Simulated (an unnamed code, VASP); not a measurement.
## Cross-check of SO2 between VASP and the unnamed code

Aim: how closely do two programs agree when they are given the same cell, functional and k mesh?

Program: the unnamed code. Level of theory: plane waves, with VASP 6.6.1 beside it; single point at LDA. Results are calculated unless marked as measured.

### Step 1. Set-up

The structure is orthorhombic, space group Aea2 (No. 41). Conventional cell: a = 6.070 Å, b = 5.940 Å, c = 6.140 Å, α = 90.00°, β = 90.00°, γ = 90.00°. Nearest to S lie 2 O at 1.43 Å. O has 1 S at 1.43 Å nearest. Farther neighbours and most contacts between anions are not listed.

### Step 2. The unnamed code: single point, LDA

The unnamed code runs on its default PAW (the set named soft_2) files.

A single point gives forces, pressure and levels at one fixed geometry, so differences don't come from the geometry; what else differs is listed under the comparison.

input.yaml

```yaml
crystal:
  lattice:
    - [6.07, 0.0, 0.0]
    - [0.0, 2.97, 3.07]
    - [0.0, -2.97, 3.07]
  atoms:
    - { symbol: S, position: [0.5, 0.5, 0.5] }
    - { symbol: S, position: [0.0, 0.0, 0.0] }
    - { symbol: O, position: [0.64, 0.468, 0.768] }
    - { symbol: O, position: [0.36, 0.768, 0.468] }
    - { symbol: O, position: [0.86, 0.968, 0.268] }
    - { symbol: O, position: [0.14, 0.268, 0.968] }
hamiltonian:
  xc: lda
  pseudopotentials: { kind: paw }
kpoints:
  mp_grid: { grid: [3, 5, 5] }
scf:
  occupations: { method: gaussian, width: 0.01 }
  n_extra_bands: 5
output:
  forces: true
  stress: true
  eigenvalues: true
  write_density: true
  write_potential: true
  elf: true
  volumetric_format: npy
```

On the command line:

```console
> dft run input.yaml --threads 4 --pin off --max-ram 9216MiB --backend cpu --events-out ev --progress --plain --runs-dir out
```

Numbers of over 12 decimals in the logs are rounded to 6 here.

The program printed:

```text
scf.n_extra_bands = 5 over 18 filled bands (N_el = 36.0): the run solves 23 bands
Engine: dft, x86_64-unknown-linux-gnu
Pseudopotentials: kind: paw
Pseudopotential: S, paw, valence charge 6, recommended cutoff 420 eV (normal), S.paw
Pseudopotential: O, paw, valence charge 6, recommended cutoff 420 eV (normal), O.paw
Functional definition: SPW92
  exchange = slater_x
  correlation = pw_c
Crystal: 6 atoms, lattice volume = 110.691 Å³
Basis set: ecut = 420 eV, 2167 PW (Γ)
Bands: 23, of which v1, the nominal top of the filled ones, is band 18 counted from 1 (17 counted from 0)
Symmetry: 4 space group operations
Space group: Aea2 (ITA 41), of the structure as read, at distance tolerance 4.8e-5 Å
k-points: 18 of 75 (time reversal used)
Non-local potential: S, projectors of the file, l = 0: 2, l = 1: 2, l = 2: 2
Non-local potential: O, projectors of the file, l = 0: 2, l = 1: 2, l = 2: 1
PAW form: soft (Blöchl's): semilocal exchange-correlation on the pseudo side does not see the compensation charge
PAW frozen core: S, regenerated for the run's functional, and the local potential with it (the file was generated under x = pbe(κ = 0.804, μ = 0.219515), c = pbe(β = 0.066725))
PAW frozen core: O, regenerated for the run's functional, and the local potential with it (the file was generated under x = pbe(κ = 0.804, μ = 0.219515), c = pbe(β = 0.066725))
PAW one-centre angular grid: S, 110 points (default); XC on 64 Gauss nodes
PAW one-centre angular grid: O, 110 points (default); XC on 64 Gauss nodes
Initial density: superposition of atomic densities (neutral atoms: chi_scale 0, normalization atom), corrected by the library's trained network
Initial wavefunctions: pseudopotential atomic-orbital guess
Functional: x = slater, c = lda
SCF iter   1: F=—  HF=-3955.582441 eV  |F-HF|=—  |Δ(HF+E_count)|=         —  Δρ=1.34e-2  dr2=1.59e-1  ethr=1.77e-3  ⟨swp⟩=6.7  Hψ=2358  notcnv=0
preconditioner: auto → Resta (q_TF=auto, 2.263 Å⁻¹)  ε∞=3.5  [insulator: Δε(μ)=2.716 eV  Ē_g=13.336 eV  σ=0.010 eV  W_gap=1.00  n_scr=20 (ndim 8)  ℏωp=21.2 eV  f_vac=0.146  D(μ)=0.00/eV (n_scr^D=0)  ε∞_Penn≈3.5]
SCF iter   2: F=—  HF=-3955.542993 eV  |F-HF|=—  |Δ(HF+E_count)|=   3.94e-2  Δρ=5.23e-3  dr2=1.61e-2  ethr=4.42e-4  ⟨swp⟩=2.2  Hψ=848  notcnv=0  defer=18
SCF iter   3: F=—  HF=-3955.539236 eV  |F-HF|=—  |Δ(HF+E_count)|=   3.76e-3  Δρ=2.29e-3  dr2=3.32e-3  ethr=4.47e-5  ⟨swp⟩=2.3  Hψ=711  notcnv=0  defer=18
SCF iter   4: F=—  HF=-3955.538533 eV  |F-HF|=—  |Δ(HF+E_count)|=   7.03e-4  Δρ=3.49e-4  dr2=1.51e-4  ethr=9.22e-6  ⟨swp⟩=2.4  Hψ=720  notcnv=0  defer=18
SCF iter   5: F=—  HF=-3955.538577 eV  |F-HF|=—  |Δ(HF+E_count)|=   4.43e-5  Δρ=1.19e-4  dr2=1.36e-5  ethr=4.20e-7  ⟨swp⟩=2.5  Hψ=718  notcnv=0  defer=18
SCF iter   6: F=—  HF=-3955.538580 eV  |F-HF|=—  |Δ(HF+E_count)|=   2.86e-6  Δρ=3.49e-5  dr2=1.28e-6  ethr=3.78e-8  ⟨swp⟩=2.8  Hψ=667  notcnv=0  defer=18
SCF iter   7: F=-3955.538581 eV  HF=-3955.538581 eV  |F-HF|=2.66e-8  |Δ(HF+E_count)|=   8.87e-7  Δρ=5.69e-6  dr2=3.41e-8  ethr=2.78e-10  ⟨swp⟩=12.8  Hψ=3295  notcnv=0
SCF 1 converged in 7 iterations: F = -3955.538581 eV  dr2 = 3.41e-8
  greatest PAW one-centre occupation: 0.880 electrons in one spin orbital (limit 2), on the O atom at site 5 (counted from 0), in its partial waves of l = 0
SCF converged after 7 iterations
Free energy (F): -3955.538581 eV
Harris-Foulkes:  -3955.538581 eV  (|F-HF|=2.66e-8)
Internal energy: -3955.538581 eV  (E = F + TS)
E sigma→0 (E₀):  -3955.538581 eV
Fermi energy:    1.131464 eV
--- Per-component energies (eV) ---
  E_band       = -277.357755
  E_kinetic    = 913.578656
  E_local      = -2477.584756  (includes V_loc(G=0)·N_el)
  E_nonlocal   = 261.030273
  E_hartree    = 862.921056
  E_xc         = -475.860604
  E_vxc        = -539.855940  (∫ρ·V_xc dr)
  E_paw        = -1727.542189  (= ΣΔE_a)
  E_vpaw       = -160.378733  (= ΣTr[D̂ρ^β])
  E_aug_tail   = 0.009872  (compensation charges beyond the density's cutoff)
  E_ewald      = -1312.784970
  E_core_change = 0.694081  (= ΣΔE_core)
  E_smearing   = -0.000000  (= −TS)
  E_closure    = -0.000000  (closes the sum)
  Σ components = -3955.538581   (vs F -3955.538581, Δ=0.00e0)
--- Forces (eV/Å), atoms counted from 1 ---
  atom   1  S      0.00000000    -0.00000000    -1.37016284
  atom   2  S      0.00000000    -0.00000000    -1.37016284
  atom   3  O      0.49531643    -0.52277076     0.68508421
  atom   4  O     -0.49531643     0.52277076     0.68508421
  atom   5  O     -0.49531643    -0.52277076     0.68508421
  atom   6  O      0.49531643     0.52277076     0.68508421
  max |Σ_I F_I| component: 1.11e-5 eV/Å
--- Stress (GPa, compression-positive) ---
        0.852006      -0.000000       0.000000
       -0.000000       1.075096      -0.000000
        0.000000      -0.000000       1.665071
  P = ⅓ Tr σ = 1.1974 GPa (11.974 kbar)
--- Band table (eV; the first three rows and the last of 18) ---
  k-point 0: bands = [... 14 lower, -1.8176, -1.5738, -1.4248, -0.8406, 2.5196, 2.8991, 6.5729, 7.8917, ... 1 higher]
  k-point 1: bands = [... 14 lower, -1.8142, -1.6746, -1.1613, -0.7884, 2.6587, 2.9290, 6.6726, 7.9179, ... 1 higher]
  k-point 2: bands = [... 14 lower, -1.7886, -1.7372, -0.8300, -0.7211, 2.9494, 3.0246, 6.9891, 7.5410, ... 1 higher]
  k-point 17: bands = [... 14 lower, -1.7024, -1.5448, -0.4675, -0.3510, 3.1917, 3.3020, 6.4934, 7.6383, ... 1 higher]
```

Run time: 1.4 s. Hardware: 4 threads of AMD EPYC 7B13 (Zen 3), shared host; peak memory 0.42 GiB; 5 s of CPU time.

The run ends at a pressure of 1.20 GPa, with forces up to 1.4 eV/Å.

### Step 3. VASP: single point, LDA

The same cell, functional (in two slightly different forms), mesh and smearing now go to VASP, with its own data sets and cutoff.

Lines of VASP's logs that name or quote its potential files are left out.

INCAR

```
SYSTEM = SO2
PREC = Accurate
ENCUT = 520
EDIFF = 1E-07
NELM = 100
ISMEAR = 0
SIGMA = 0.01
LREAL = .FALSE.
ALGO = Normal
GGA = CA
NBANDS = 24
LORBIT = 11
LWAVE = .FALSE.
LCHARG = .FALSE.
KPAR = 2
```

POSCAR

```
SO2
1.0
    6.0700000000      0.0000000000      0.0000000000
    0.0000000000      2.9700000000      3.0700000000
    0.0000000000     -2.9700000000      3.0700000000
S O
2 4
Direct
    0.5000000000      0.5000000000      0.5000000000
    0.0000000000      0.0000000000      0.0000000000
    0.6400000000      0.4680000000      0.7680000000
    0.3600000000      0.7680000000      0.4680000000
    0.8600000000      0.9680000000      0.2680000000
    0.1400000000      0.2680000000      0.9680000000
```

KPOINTS

```
Automatic mesh
0
Gamma
3 5 5
0 0 0
```

The projector-augmented-wave data sets are S and O (PBE family, release 64).

On the command line:

```console
> mpirun -np 2 vasp_std
```

The program printed:

```text
[banner, memory and clock lines left out]
running    2 mpi-ranks, on    1 nodes
 distrk:  each k-point on    1 cores,    2 groups
 distr:  one band on    1 cores,    1 groups

 POSCAR found type information on POSCAR S O
 POSCAR found :  2 types and       6 ions
|                                                                             |
|               ----> ADVICE to this user running VASP <----                  |
|                                                                             |
|     You enforced a specific xc type in the INCAR file but a different       |
|     [... a line on the potential file left out ...]
|     I HOPE YOU KNOW WHAT YOU ARE DOING!                                     |
|                                                                             |

 LDA part: xc-table for (Slater(with rela. corr.)+CA(PZ))
 , standard interpolation
 POSCAR, INCAR and KPOINTS ok, starting setup
 FFT: planning ... GRIDC
 FFT: planning ... GRID_SOFT
 FFT: planning ... GRID
 WAVECAR not read
 entering main loop
       N       E                     dE             d eps       ncg     rms          rms(c)
DAV:   1     0.235091361328E+03    0.23509E+03   -0.18142E+04   864   0.132E+03
DAV:   2    -0.259676000998E+02   -0.26106E+03   -0.25533E+03  1080   0.294E+02
DAV:   3    -0.427605630777E+02   -0.16793E+02   -0.16708E+02  1128   0.832E+01
DAV:   4    -0.429307109854E+02   -0.17015E+00   -0.16991E+00  1064   0.923E+00
DAV:   5    -0.429338032454E+02   -0.30923E-02   -0.30918E-02  1120   0.117E+00    0.529E+01
DAV:   6    -0.379742288713E+02    0.49596E+01   -0.20758E+01   928   0.328E+01    0.275E+01
DAV:   7    -0.378725775599E+02    0.10165E+00   -0.21778E+00  1040   0.109E+01    0.120E+01
DAV:   8    -0.378278302840E+02    0.44747E-01   -0.11456E-01  1104   0.257E+00    0.979E-01
DAV:   9    -0.378209780060E+02    0.68523E-02   -0.39140E-02  1120   0.141E+00    0.474E-01
DAV:  10    -0.378207257015E+02    0.25230E-03   -0.28388E-03  1056   0.446E-01    0.142E-01
DAV:  11    -0.378206508322E+02    0.74869E-04   -0.17893E-04  1112   0.117E-01    0.239E-02
DAV:  12    -0.378206498468E+02    0.98545E-06   -0.48652E-05  1136   0.410E-02    0.149E-02
DAV:  13    -0.378206487190E+02    0.11278E-05   -0.43563E-06  1096   0.160E-02    0.560E-03
DAV:  14    -0.378206487782E+02   -0.59214E-07   -0.10324E-06  1080   0.637E-03    0.146E-03
DAV:  15    -0.378206487743E+02    0.38390E-08   -0.21564E-08   624   0.118E-03
   1 F= -.37820649E+02 E0= -.37820649E+02  d E =-.223913E-37
```

Hardware: 2 MPI ranks of AMD EPYC 9R45 (Zen 5), shared host.

OUTCAR, selected parts (step 3):

```text
ion  position               nearest neighbor table
   1  0.500  0.500  0.500-   3 1.43   4 1.43
   2  0.000  0.000  0.000-   5 1.43   6 1.43
   3  0.640  0.468  0.768-   1 1.43
   4  0.360  0.768  0.468-   1 1.43
   5  0.860  0.968  0.268-   2 1.43
   6  0.140  0.268  0.968-   2 1.43

  LATTYP: Found a base centered orthorhombic cell.
 ALAT       =     5.9400000000
 B/A-ratio  =     1.0336700337
 C/A-ratio  =     1.0218855219

 Subroutine GETGRP returns: Found  4 space group operations
 (whereof  2 operations were pure point group operations)

The static configuration has the point symmetry C_2 .
 The point group associated with its full space group is C_2v.

 Found     18 irreducible k-points:

   k-points           NKPTS =     18   k-points in BZ     NKDIM =     18   number of bands    NBANDS=     24

   dimension x,y,z NGX =    48 NGY =   32 NGZ =   32
   dimension x,y,z NGXF=    96 NGYF=   64 NGZF=   64

   ENCUT  =  520.0 eV  38.22 Ry    6.18 a.u.  11.29  7.94  7.94*2*pi/ulx,y,z

   NELECT =      36.0000    total number of electrons

 k-points in reciprocal lattice and weights: Automatic mesh
   0.00000000  0.00000000  0.00000000       0.013
   0.33333333  0.00000000  0.00000000       0.027
   0.00000000  0.20000000  0.00000000       0.053
   0.33333333  0.20000000  0.00000000       0.107
   0.00000000  0.40000000 -0.00000000       0.053
   0.33333333  0.40000000 -0.00000000       0.107
   0.00000000  0.20000000  0.20000000       0.027
   0.33333333  0.20000000  0.20000000       0.053
   0.00000000  0.40000000  0.20000000       0.053
[...]
0.00000000 -0.40000000  0.40000000       0.027
   0.33333333 -0.40000000  0.40000000       0.053

 average (electrostatic) potential at core
       1 -94.0142       2 -94.0142       3 -75.6706       4 -75.6706       5 -75.6706
       6 -75.6706

 E-fermi :  -1.4670

 k-point     1 :       0.0000    0.0000    0.0000
  band No.  band energies     occupation
    ...
     14      -3.3421      2.00000
     15      -3.0735      2.00000
     16      -2.8345      2.00000
     17      -2.7065      2.00000
     18      -2.1321      2.00000
     19       1.2028      0.00000
     20       1.5855      0.00000
     21       5.3054      0.00000
     22       6.6484      0.00000
     23       7.3260      0.00000
    ...

 k-point     2 :       0.3333    0.0000    0.0000
  band No.  band energies     occupation
    ...
     14      -3.5255      2.00000
     15      -3.3014      2.00000
     16      -3.0999      2.00000
     17      -2.3765      2.00000
     18      -2.1494      2.00000
     19       1.2732      0.00000
     20       1.4719      0.00000
     21       5.8725      0.00000
     22       6.6351      0.00000
     23       7.1642      0.00000
    ...

 k-point     3 :       0.0000    0.2000    0.0000
  band No.  band energies     occupation
    ...
     14      -3.3848      2.00000
     15      -3.0712      2.00000
     16      -2.9397      2.00000
     17      -2.4418      2.00000
     18      -2.0808      2.00000
     19       1.3424      0.00000
     20       1.6154      0.00000
     21       5.4097      0.00000
     22       6.6829      0.00000
     23       7.0060      0.00000
    ...

  Total        0.1761313      0.3078229      0.9631153      0.0000000      0.0000000      0.0000000
  in kB        2.5493740      4.4555160     13.9404044      0.0000000      0.0000000      0.0000000
  external PRESSURE =       6.9817648 kB  Pullay stress =       0.0000000 kB

  energy-cutoff  :      520.00
  volume of cell :      110.69
      direct lattice vectors                 reciprocal lattice vectors
     6.070000000  0.000000000  0.000000000     0.164744646  0.000000000  0.000000000
     0.000000000  2.970000000  3.070000000     0.000000000  0.168350168  0.162866450
     0.000000000 -2.970000000  3.070000000     0.000000000 -0.168350168  0.162866450

 POSITION                                       TOTAL-FORCE (eV/Angst)
 -----------------------------------------------------------------------------------
      3.03500      0.00000      3.07000         0.000000      0.000000     -1.373432
      0.00000      0.00000      0.00000         0.000000      0.000000     -1.373432
      3.88480     -0.89100      3.79452         0.434061     -0.459761      0.686716
      2.18520      0.89100      3.79452        -0.434061      0.459761      0.686716
      5.22020      2.07900      3.79452        -0.434061     -0.459761      0.686716
      0.84980     -2.07900      3.79452         0.434061      0.459761      0.686716
 -----------------------------------------------------------------------------------
    total drift:                                0.000000      0.000001      0.000425

  FREE ENERGIE OF THE ION-ELECTRON SYSTEM (eV)
  ---------------------------------------------------
  free  energy   TOTEN  =       -37.8206487743 eV

  energy  without entropy=      -37.8206487743  energy(sigma->0) =      -37.82064877

 total charge
# of ion       s       p       d       tot
------------------------------------------
    1        1.376   2.207   0.000   3.583
    2        1.376   2.207   0.000   3.583
    3        1.597   3.488   0.000   5.085
    4        1.597   3.488   0.000   5.085
    5        1.597   3.488   0.000   5.085
    6        1.597   3.488   0.000   5.085
--------------------------------------------------
tot          9.138  18.367   0.000  27.505

[... 3 further parts left out ...]
```

The run ends at a pressure of 0.70 GPa, with forces up to 1.4 eV/Å.

### Step 4. Side by side

Known differences besides the potentials themselves: the two LDA forms differ slightly; the cutoff is 420 eV in the unnamed code and 520 eV in VASP; the unnamed code makes its cores anew for this functional, VASP keeps those of its PBE data sets; VASP's log shows a relativistic correction to its local exchange, the unnamed code's none. Total energies have different zeros and are not compared.

The two programs side by side:

```tsv
quantity	unnamed code	VASP	difference
pressure (GPa)	1.20	0.70	+0.50
pressure without the unnamed code's Pulay correction (GPa)	0.60	0.70	-0.10
gap on the k mesh (eV)	2.776	2.758	+0.018
```

Forces (eV/Å; atoms numbered as in POSCAR):

```tsv
atom	unnamed code x, y, z	VASP x, y, z
S1	0.000, 0.000, -1.370	0.000, 0.000, -1.373
S2	0.000, 0.000, -1.370	0.000, 0.000, -1.373
O3	0.495, -0.523, 0.685	0.434, -0.460, 0.687
O4	-0.495, 0.523, 0.685	-0.434, 0.460, 0.687
O5	-0.495, -0.523, 0.685	-0.434, -0.460, 0.687
O6	0.495, 0.523, 0.685	0.434, 0.460, 0.687
```

The forces differ by 41 meV/Å r.m.s., which is 6.5 % of the r.m.s. force of 0.64 eV/Å (both taken over all components). A gap on the mesh is an upper bound, since the band edges may lie between its points. The unnamed code's pressure holds a Pulay correction of 0.60 GPa; VASP's holds none.

### Step 5. Other set-ups

Further runs change the set-up of one program: the unnamed code's method, potentials or start, or VASP's data sets, cutoff or form of LDA. The table gives the unnamed code less VASP for each quantity, since a change that brings one quantity closer may part another.

```tsv
run	r.m.s. force difference (meV/Å)	pressure (GPa)	gap on the k mesh (eV)	pressure without the unnamed code's Pulay correction (GPa)
as above	41	0.50	0.018	-0.10
cores kept as stored	59	0.61	0.021	0.056
The unnamed code's larger PAW set (cutoff 900 eV)	47	0.51	0.032	0.45
norm-conserving potentials (cutoff 1143 eV)	132	-0.29	0.043
```

Wall times of the further runs, in the table's order: the unnamed code 1.1 s, the unnamed code 3.6 s and the unnamed code 3.4 s, on 4 threads of AMD EPYC 7B13 (Zen 3), shared host.

### Step 6. Outcome

```json
{"r.m.s. force difference (single point, LDA)": "6.5 % of the r.m.s. force"}
```

What this shows: The r.m.s. force difference is 6.5 % of the r.m.s. force (single point, LDA), beyond the 3 % picked in this series as the mark of a large difference. Single point, LDA, cores kept as stored: r.m.s. force difference goes from 41 to 59 meV/Å; the difference in pressure without the unnamed code's Pulay correction goes from -0.10 to 0.056 GPa. Single point, LDA, the unnamed code's larger PAW set (cutoff 900 eV): the difference in gap on the k mesh goes from 0.018 to 0.032 eV; the difference in pressure without the unnamed code's Pulay correction goes from -0.10 to 0.45 GPa. Single point, LDA, norm-conserving potentials (cutoff 1143 eV): r.m.s. force difference goes from 41 to 132 meV/Å; the difference in pressure goes from 0.50 to -0.29 GPa; the difference in gap on the k mesh goes from 0.018 to 0.043 eV. 1 further run of this series is not shown here. Such differences can come from data sets, numerical settings and the points named under the comparisons, not from the functional's error against experiment.

[Lines on the potential files, build, host, timing and source positions are cut from VASP's logs without a mark.]

[Logs are printed without paths, hosts, clocks, repeated set-up lines and the standing remarks that a program may print on its own settings, such as how far it seeks lower states.]

[Hosts, paths, dates, database ids (printed as entryN), source tags and the programs' standing remarks are cut or masked in the printed files.]
